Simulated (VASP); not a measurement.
# ThTi2O6 (C2/c) in VASP: electric field gradients with r2SCAN

Aim: the electric field gradients of ThTi2O6 with r2SCAN.

Everything below comes from runs of VASP 6.6.1. Logs are shortened: lines on timing, memory, paths and dates and some standing lists are left out, and cuts for length are marked.

## Step 1: The cell of the first run

Symmetry: C2/c, No. 15, monoclinic system. Conventional cell: a = 10.808 Å, b = 8.580 Å, c = 5.196 Å, α = 90.00°, β = 115.25°, γ = 90.00°. Th (site symmetry 2) has 8 O at 2.32 to 2.63 Å within 3.1 Å. Ti (site symmetry 1) has 6 O at 1.86 to 2.03 Å within 2.5 Å. Within 2.6 Å of O (site symmetry 1) lie 2 Ti at 1.93 to 1.94 Å and 1 Th at 2.47 Å and 1 O at 2.55 Å. Within 2.7 Å of O (site symmetry 1) lie 2 Ti at 1.86 to 2.03 Å and 1 Th at 2.32 Å and 3 O at 2.54 to 2.69 Å. O (site symmetry 1) has 2 Ti at 2.01 to 2.02 Å and 2 Th at 2.35 to 2.63 Å and 8 O at 2.55 to 3.00 Å within 3.0 Å.

## Step 2: Electric field gradients, r2SCAN

POSCAR

```
ThTi2O6
1.0
    5.4040000000     -4.2900000000      0.0000000000
    5.4040000000      4.2900000000      0.0000000000
   -2.2164511725      0.0000000000      4.6995489358
Th Ti O
2 4 12
Direct
    0.8115609468      0.1884390532      0.2500000000
    0.1884390532      0.8115609468      0.7500000000
    0.8113405886      0.6476010293      0.9381076180
    0.3523989707      0.1886594114      0.5618923820
    0.1886594114      0.3523989707      0.0618923820
    0.6476010293      0.8113405886      0.4381076180
    0.5480070549      0.7282874235      0.0287727872
    0.2717125765      0.4519929451      0.4712272128
    0.4519929451      0.2717125765      0.9712272128
    0.7282874235      0.5480070549      0.5287727872
    0.8815610404      0.3977057871      0.0312199297
    0.6022942129      0.1184389596      0.4687800703
    0.1184389596      0.6022942129      0.9687800703
    0.3977057871      0.8815610404      0.5312199297
    0.1773909121      0.0953316273      0.1540756981
    0.9046683727      0.8226090879      0.3459243019
    0.8226090879      0.9046683727      0.8459243019
    0.0953316273      0.1773909121      0.6540756981
```

INCAR.step1

```
SYSTEM = ThTi2O6
PREC = Accurate
ENCUT = 520
ISMEAR = -1
SIGMA = 0.02
LREAL = Auto
LASPH = .TRUE.
NELM = 100
NBANDS = 87
GGA = PE
ALGO = Normal
EDIFF = 1E-4
LWAVE = .TRUE.
LCHARG = .FALSE.
```

INCAR.step2

```
SYSTEM = ThTi2O6
PREC = Accurate
ENCUT = 520
EDIFF = 1E-8
ISMEAR = -1
SIGMA = 0.02
LREAL = Auto
LASPH = .TRUE.
NELM = 100
ALGO = Normal
ISIF = 2
LWAVE = .FALSE.
LCHARG = .FALSE.
METAGGA = R2SCAN
LMIXTAU = .TRUE.
LEFG = .TRUE.
NBANDS = 87
ISTART = 1
```

KPOINTS

```
regular mesh
0
G
  4 4 5
  0 0 0
```

Potentials or basis: VASP PAW PBE potentials, release 64 (Th, Ti_sv, O).

Command:

```console
> cat potpaw_PBE.64/Th/POTCAR potpaw_PBE.64/Ti_sv/POTCAR potpaw_PBE.64/O/POTCAR > POTCAR
> cp INCAR.step1 INCAR
> mpirun -np 1 vasp_std > vasp.out
> cp INCAR.step2 INCAR
> mpirun -np 1 vasp_std > vasp.out
```

OUTCAR:

```text
SYSTEM = ThTi2O6
   PREC = Accurate
   ENCUT = 520
   EDIFF = 1E-8
   ISMEAR = -1
   LREAL = Auto
   LASPH = .TRUE.
   NELM = 100
   ISIF = 2
   METAGGA = R2SCAN
   ISTART = 1

 ion  position               nearest neighbor table
   1  0.812  0.188  0.250-  11 2.32  12 2.32  17 2.35  18 2.35   9 2.47  10 2.47  15 2.63  16 2.63

   2  0.188  0.812  0.750-  13 2.32  14 2.32  15 2.35  16 2.35   7 2.47   8 2.47  17 2.63  18 2.63

   3  0.811  0.648  0.938-  11 1.86  10 1.93   7 1.94  17 2.01  16 2.02  13 2.03
   4  0.352  0.189  0.562-  12 1.86   9 1.93   8 1.94  18 2.01  15 2.02  14 2.03
   5  0.189  0.352  0.062-  13 1.86   8 1.93   9 1.94  15 2.01  18 2.02  11 2.03
   6  0.648  0.811  0.438-  14 1.86   7 1.93  10 1.94  16 2.01  17 2.02  12 2.03
   7  0.548  0.728  0.029-   6 1.93   3 1.94   2 2.47
   8  0.272  0.452  0.471-   5 1.93   4 1.94   2 2.47
   9  0.452  0.272  0.971-   4 1.93   5 1.94   1 2.47
  10  0.728  0.548  0.529-   3 1.93   6 1.94   1 2.47
  11  0.882  0.398  0.031-   3 1.86   5 2.03   1 2.32
  12  0.602  0.118  0.469-   4 1.86   6 2.03   1 2.32
  13  0.118  0.602  0.969-   5 1.86   3 2.03   2 2.32
  14  0.398  0.882  0.531-   6 1.86   4 2.03   2 2.32
  15  0.177  0.095  0.154-   5 2.01   4 2.02   2 2.35   1 2.63
  16  0.905  0.823  0.346-   6 2.01   3 2.02   2 2.35   1 2.63
  17  0.823  0.905  0.846-   3 2.01   6 2.02   1 2.35   2 2.63
  18  0.095  0.177  0.654-   4 2.01   5 2.02   1 2.35   2 2.63

  LATTYP: Found a base centered monoclinic cell.
 ALAT       =    10.8080000000
 B/A-ratio  =     0.7938564027
 C/A-ratio  =     0.4807549963
 COS(beta)  =    -0.4265687399

  Lattice vectors:

 A1 = (   5.4040000000,  -4.2900000000,   0.0000000000)
 A2 = (   5.4040000000,   4.2900000000,   0.0000000000)
 A3 = (  -2.2164511725,   0.0000000000,   4.6995489358)

Analysis of symmetry for initial positions (statically):
=====================================================================
 Subroutine PRICEL returns:
 Original cell was already a primitive cell.

 Routine SETGRP: Setting up the symmetry group for a
 base centered monoclinic supercell.

 Subroutine GETGRP returns: Found  4 space group operations
 (whereof  2 operations were pure point group operations)
 out of a pool of  4 trial point group operations.

The static configuration has the point symmetry S_2 .
 The point group associated with its full space group is C_2h.

Analysis of symmetry for dynamics (positions and initial velocities):
=====================================================================
 Subroutine PRICEL returns:
 Original cell was already a primitive cell.

 Routine SETGRP: Setting up the symmetry group for a
 base centered monoclinic supercell.

 Subroutine GETGRP returns: Found  4 space group operations
 (whereof  2 operations were pure point group operations)
 out of a pool of  4 trial point group operations.

The dynamic configuration has the point symmetry S_2 .
 The point group associated with its full space group is C_2h.

 Subroutine INISYM returns: Found  4 space group operations
 (whereof  2 operations are pure point group operations),
 and found     1 'primitive' translations

----------------------------------------------------------------------------------------

                                     Primitive cell

  volume of cell :     217.9008

  direct lattice vectors                    reciprocal lattice vectors
     5.404000000 -4.290000000  0.000000000     0.092524056 -0.116550117  0.043637178
     5.404000000  4.290000000  0.000000000     0.092524056  0.116550117  0.043637178
    -2.216451172  0.000000000  4.699548936     0.000000000  0.000000000  0.212786379

  length of vectors
     6.899805505  6.899805505  5.196000000     0.155076865  0.155076865  0.212786379

  position of ions in fractional coordinates (direct lattice)
     0.811560947  0.188439053  0.250000000
     0.188439053  0.811560947  0.750000000
     0.811340589  0.647601029  0.938107618
     0.352398971  0.188659411  0.561892382
     0.188659411  0.352398971  0.061892382
[... 114 lines left out ...]
   POTIM  = 0.5000    time-step for ionic-motion
   TEBEG  =    0.0;   TEEND  =   0.0 temperature during run
   PSTRESS=    0.0 pullay stress
   NELECT =     144.0000    total number of electrons
   NUPDOWN=      -1.0000    fix difference up-down
   EMIN   =  10.00;   EMAX   =-10.00  energy-range for DOS
   EFERMI =   0.00;   METHOD = LEGACY
   ISMEAR =    -1;   SIGMA  =   0.02  broadening in eV -4-tet -1-fermi 0-gaus
   EFERMI_NEDOS =   21; number of points for ismear=-14 and -15
   IALGO  =     38    algorithm
   IMIX   =      4    mixing-type and parameters
     AMIX     =   0.40;   BMIX     =  1.00
     AMIX_MAG =   1.60;   BMIX_MAG =  1.00
  volume/ion in A,a.u.               =      12.11        81.69
  Fermi-wavevector in a.u.,A,eV,Ry     =   1.425967  2.694686 27.665830  2.033381
  Thomas-Fermi vector in A             =   2.546294
   LORBIT       =      0    0 simple, 1 ext, 2 COOP (PROOUT), +10 PAW based schemes
   METAGGA = R2SCAN    functional components
   LHFCALC =     F    Hartree Fock is set to
   AEXX    =    0.0000 exact exchange contribution
   IVDW    =     0    specifies the selected vdW correction
   LEPSILON=     F    determine dielectric tensor
   LRPA    =     F    only Hartree local field effects (RPA)
 non-spin polarized calculation
  energy-cutoff  :      520.00
  volume of cell :      217.90
 maximum number of plane-waves:      5884
 NGX is ok and might be reduce to    54
   NGX = 25   NGY = 25   NGZ = 19

 number of electron     143.9999984 magnetization

 Free energy of the ion-electron system (eV)
  ---------------------------------------------------
  ext. energy  EPLUGINS =         0.00000000
  ---------------------------------------------------
  free energy    TOTEN  =      -335.87030354 eV

  energy without entropy =     -335.87030354  energy(sigma->0) =     -335.87030354

 E-fermi :   4.4095     XC(G=0): -11.8007

 val. band max:        3.8127391898   @ k =   0.2500   0.2500  -0.0000
 cond. band min:       7.4642076038   @ k =  -0.2500  -0.2500   0.4000
 fundamental gap:      3.6514684140
 Fermi energy:         4.4095364422

 k-point     1 :       0.0000    0.0000    0.0000
  band No.  band energies     occupation
      1     -54.3952      2.00000
      2     -54.3737      2.00000
      3     -54.3546      2.00000
      4     -54.3330      2.00000
      5     -33.7662      2.00000
      6     -33.7439      2.00000
[... 2077 lines left out ...]
     83       8.5779      0.00000
     84       8.6830      0.00000

 [... further k-points ...]

 [bands above 84 left out]

------------------------ aborting loop because EDIFF is reached ----------------------------------------

  FORCE on cell =-STRESS in cart. coord.  units (eV):
  Direction    XX          YY          ZZ          XY          YZ          ZX
  --------------------------------------------------------------------------------------
  -------------------------------------------------------------------------------------
  Total        0.6676598      1.5032925      1.7913001      0.0000000      0.0000000     -0.3457258
  in kB        4.9091580     11.0533846     13.1710421      0.0000000      0.0000000     -2.5420470
  external PRESSURE =       9.7111949 kB  Pullay stress =       0.0000000 kB

 VOLUME and BASIS-vectors are now :
 -----------------------------------------------------------------------------
  energy-cutoff  :      520.00
  volume of cell :      217.90
      direct lattice vectors                 reciprocal lattice vectors
     5.404000000 -4.290000000  0.000000000     0.092524056 -0.116550117  0.043637178
     5.404000000  4.290000000  0.000000000     0.092524056  0.116550117  0.043637178
    -2.216451172  0.000000000  4.699548936     0.000000000  0.000000000  0.212786379

 POSITION                                       TOTAL-FORCE (eV/Angst)
 -----------------------------------------------------------------------------------
      4.84989     -2.67319      1.17489        -0.000000      0.050293      0.000000
      3.74166      2.67319      3.52466        -0.000000     -0.050293      0.000000
      5.80485     -0.70244      4.40868         0.084145     -0.023478      0.064195
      1.67847     -0.70244      2.64064        -0.084145     -0.023478     -0.064195
      2.78670      0.70244      0.29087        -0.084145      0.023478     -0.064195
      6.91308      0.70244      2.05891         0.084145      0.023478      0.064195
[... 10 lines left out ...]
      7.45926      0.35203      3.97546        -0.145636     -0.058304     -0.102856
      0.02407      0.35203      3.07386         0.145636     -0.058304      0.102856
 -----------------------------------------------------------------------------------
    total drift:                                0.000000      0.000000      0.000000

  FREE ENERGIE OF THE ION-ELECTRON SYSTEM (eV)
  ---------------------------------------------------
  free  energy   TOTEN  =      -335.8703035416 eV

  energy  without entropy=     -335.8703035416  energy(sigma->0) =     -335.87030354

 Electric field gradients (V/A^2)
---------------------------------------------------------------------
 ion       V_xx      V_yy      V_zz      V_xy      V_xz      V_yz
---------------------------------------------------------------------
   1      20.545    19.099   -39.644    -0.000   172.691    -0.000
   2      20.545    19.099   -39.644    -0.000   172.691     0.000
   3       0.391     0.713    -1.103   -20.210    18.122     2.972
   4       0.391     0.713    -1.103    20.210    18.122    -2.972
   5       0.391     0.713    -1.103   -20.210    18.122     2.972
   6       0.391     0.713    -1.103    20.210    18.122    -2.972
[... 10 lines left out ...]
  17      -0.940    -5.943     6.883    -1.459     0.263     3.916
  18      -0.940    -5.943     6.883     1.459     0.263    -3.916
---------------------------------------------------------------------

 Electric field gradients after diagonalization (V/A^2)
 (convention: |V_zz| > |V_xx| > |V_yy|)
----------------------------------------------------------------------
 ion       V_xx      V_yy      V_zz     asymmetry (V_yy - V_xx)/ V_zz
----------------------------------------------------------------------
   1     165.744    19.099  -184.843       0.793
   2     165.744    19.099  -184.843       0.793
   3      25.899     2.656   -28.555       0.814
   4      25.899     2.656   -28.555       0.814
   5      25.899     2.656   -28.555       0.814
   6      25.899     2.656   -28.555       0.814
[... 10 lines left out ...]
  17      -7.382    -0.604     7.986       0.849
  18      -7.382    -0.604     7.986       0.849
----------------------------------------------------------------------

           NMR quadrupolar parameters

 Cq : quadrupolar parameter    Cq=e*Q*V_zz/h
 eta: asymmetry parameters     (V_yy - V_xx)/ V_zz
 Q  : nuclear electric quadrupole moment in mb (millibarn)
----------------------------------------------------------------------
 ion       Cq(MHz)       eta       Q (mb)
----------------------------------------------------------------------
   1      -0.447       0.793       1.000
   2      -0.447       0.793       1.000
   3      -0.069       0.814       1.000
   4      -0.069       0.814       1.000
   5      -0.069       0.814       1.000
   6      -0.069       0.814       1.000
[... 10 lines left out ...]
  17       0.019       0.849       1.000
  18       0.019       0.849       1.000
----------------------------------------------------------------------
```

Run time: 36 min. Hardware: 1 thread of Intel Xeon 6975P-C (Granite Rapids), shared host; peak memory 0.57 GiB.

Results:

```
Free energy                             : -335.8703 eV
Pressure                                : 1.0 GPa
Largest force                           : 0.188 eV/Å
Band gap on the k mesh                  : 3.65 eV (least direct gap 3.79 eV)
Largest electric field gradient by atom : Th -184.8; Ti -28.6; O +14.6, +15.0, +8.0 (each value once) V/Å²
```

Forces in eV/Å, atoms in the order of the input:
```
Th   0.000  0.050  0.000
Th   0.000 -0.050  0.000
Ti   0.084 -0.023  0.064
Ti  -0.084 -0.023 -0.064
Ti  -0.084  0.023 -0.064
Ti   0.084  0.023  0.064
O    0.063 -0.067  0.071
O   -0.063 -0.067 -0.071
O   -0.063  0.067 -0.071
O    0.063  0.067  0.071
O    0.148 -0.025 -0.015
O   -0.148 -0.025  0.015
O   -0.148  0.025  0.015
O    0.148  0.025 -0.015
O    0.146  0.058  0.103
O   -0.146  0.058 -0.103
O   -0.146 -0.058 -0.103
O    0.146 -0.058  0.103
```

Electric field gradients, principal values (V/Å²):
```csv
atom,least,middle,greatest (by size)
1 Th,19.099,165.744,-184.843
2 Th,19.099,165.744,-184.843
3 Ti,2.656,25.899,-28.555
4 Ti,2.656,25.899,-28.555
5 Ti,2.656,25.899,-28.555
6 Ti,2.656,25.899,-28.555
7 O,-4.567,-10.041,14.609
8 O,-4.567,-10.041,14.609
9 O,-4.567,-10.041,14.609
10 O,-4.567,-10.041,14.609
11 O,-3.958,-11.073,15.031
12 O,-3.958,-11.073,15.031
13 O,-3.958,-11.073,15.031
14 O,-3.958,-11.073,15.031
15 O,-0.604,-7.382,7.986
16 O,-0.604,-7.382,7.986
17 O,-0.604,-7.382,7.986
18 O,-0.604,-7.382,7.986
```

Caveat: without QUAD_EFG the Cq values of the log hold for a quadrupole moment of 1 mb, not for the nuclei; the PAW data sets were made with another functional, which shifts forces and pressure a little; spin-orbit coupling is left out, which moves the levels of the heavy elements. A k mesh can miss the band edges.
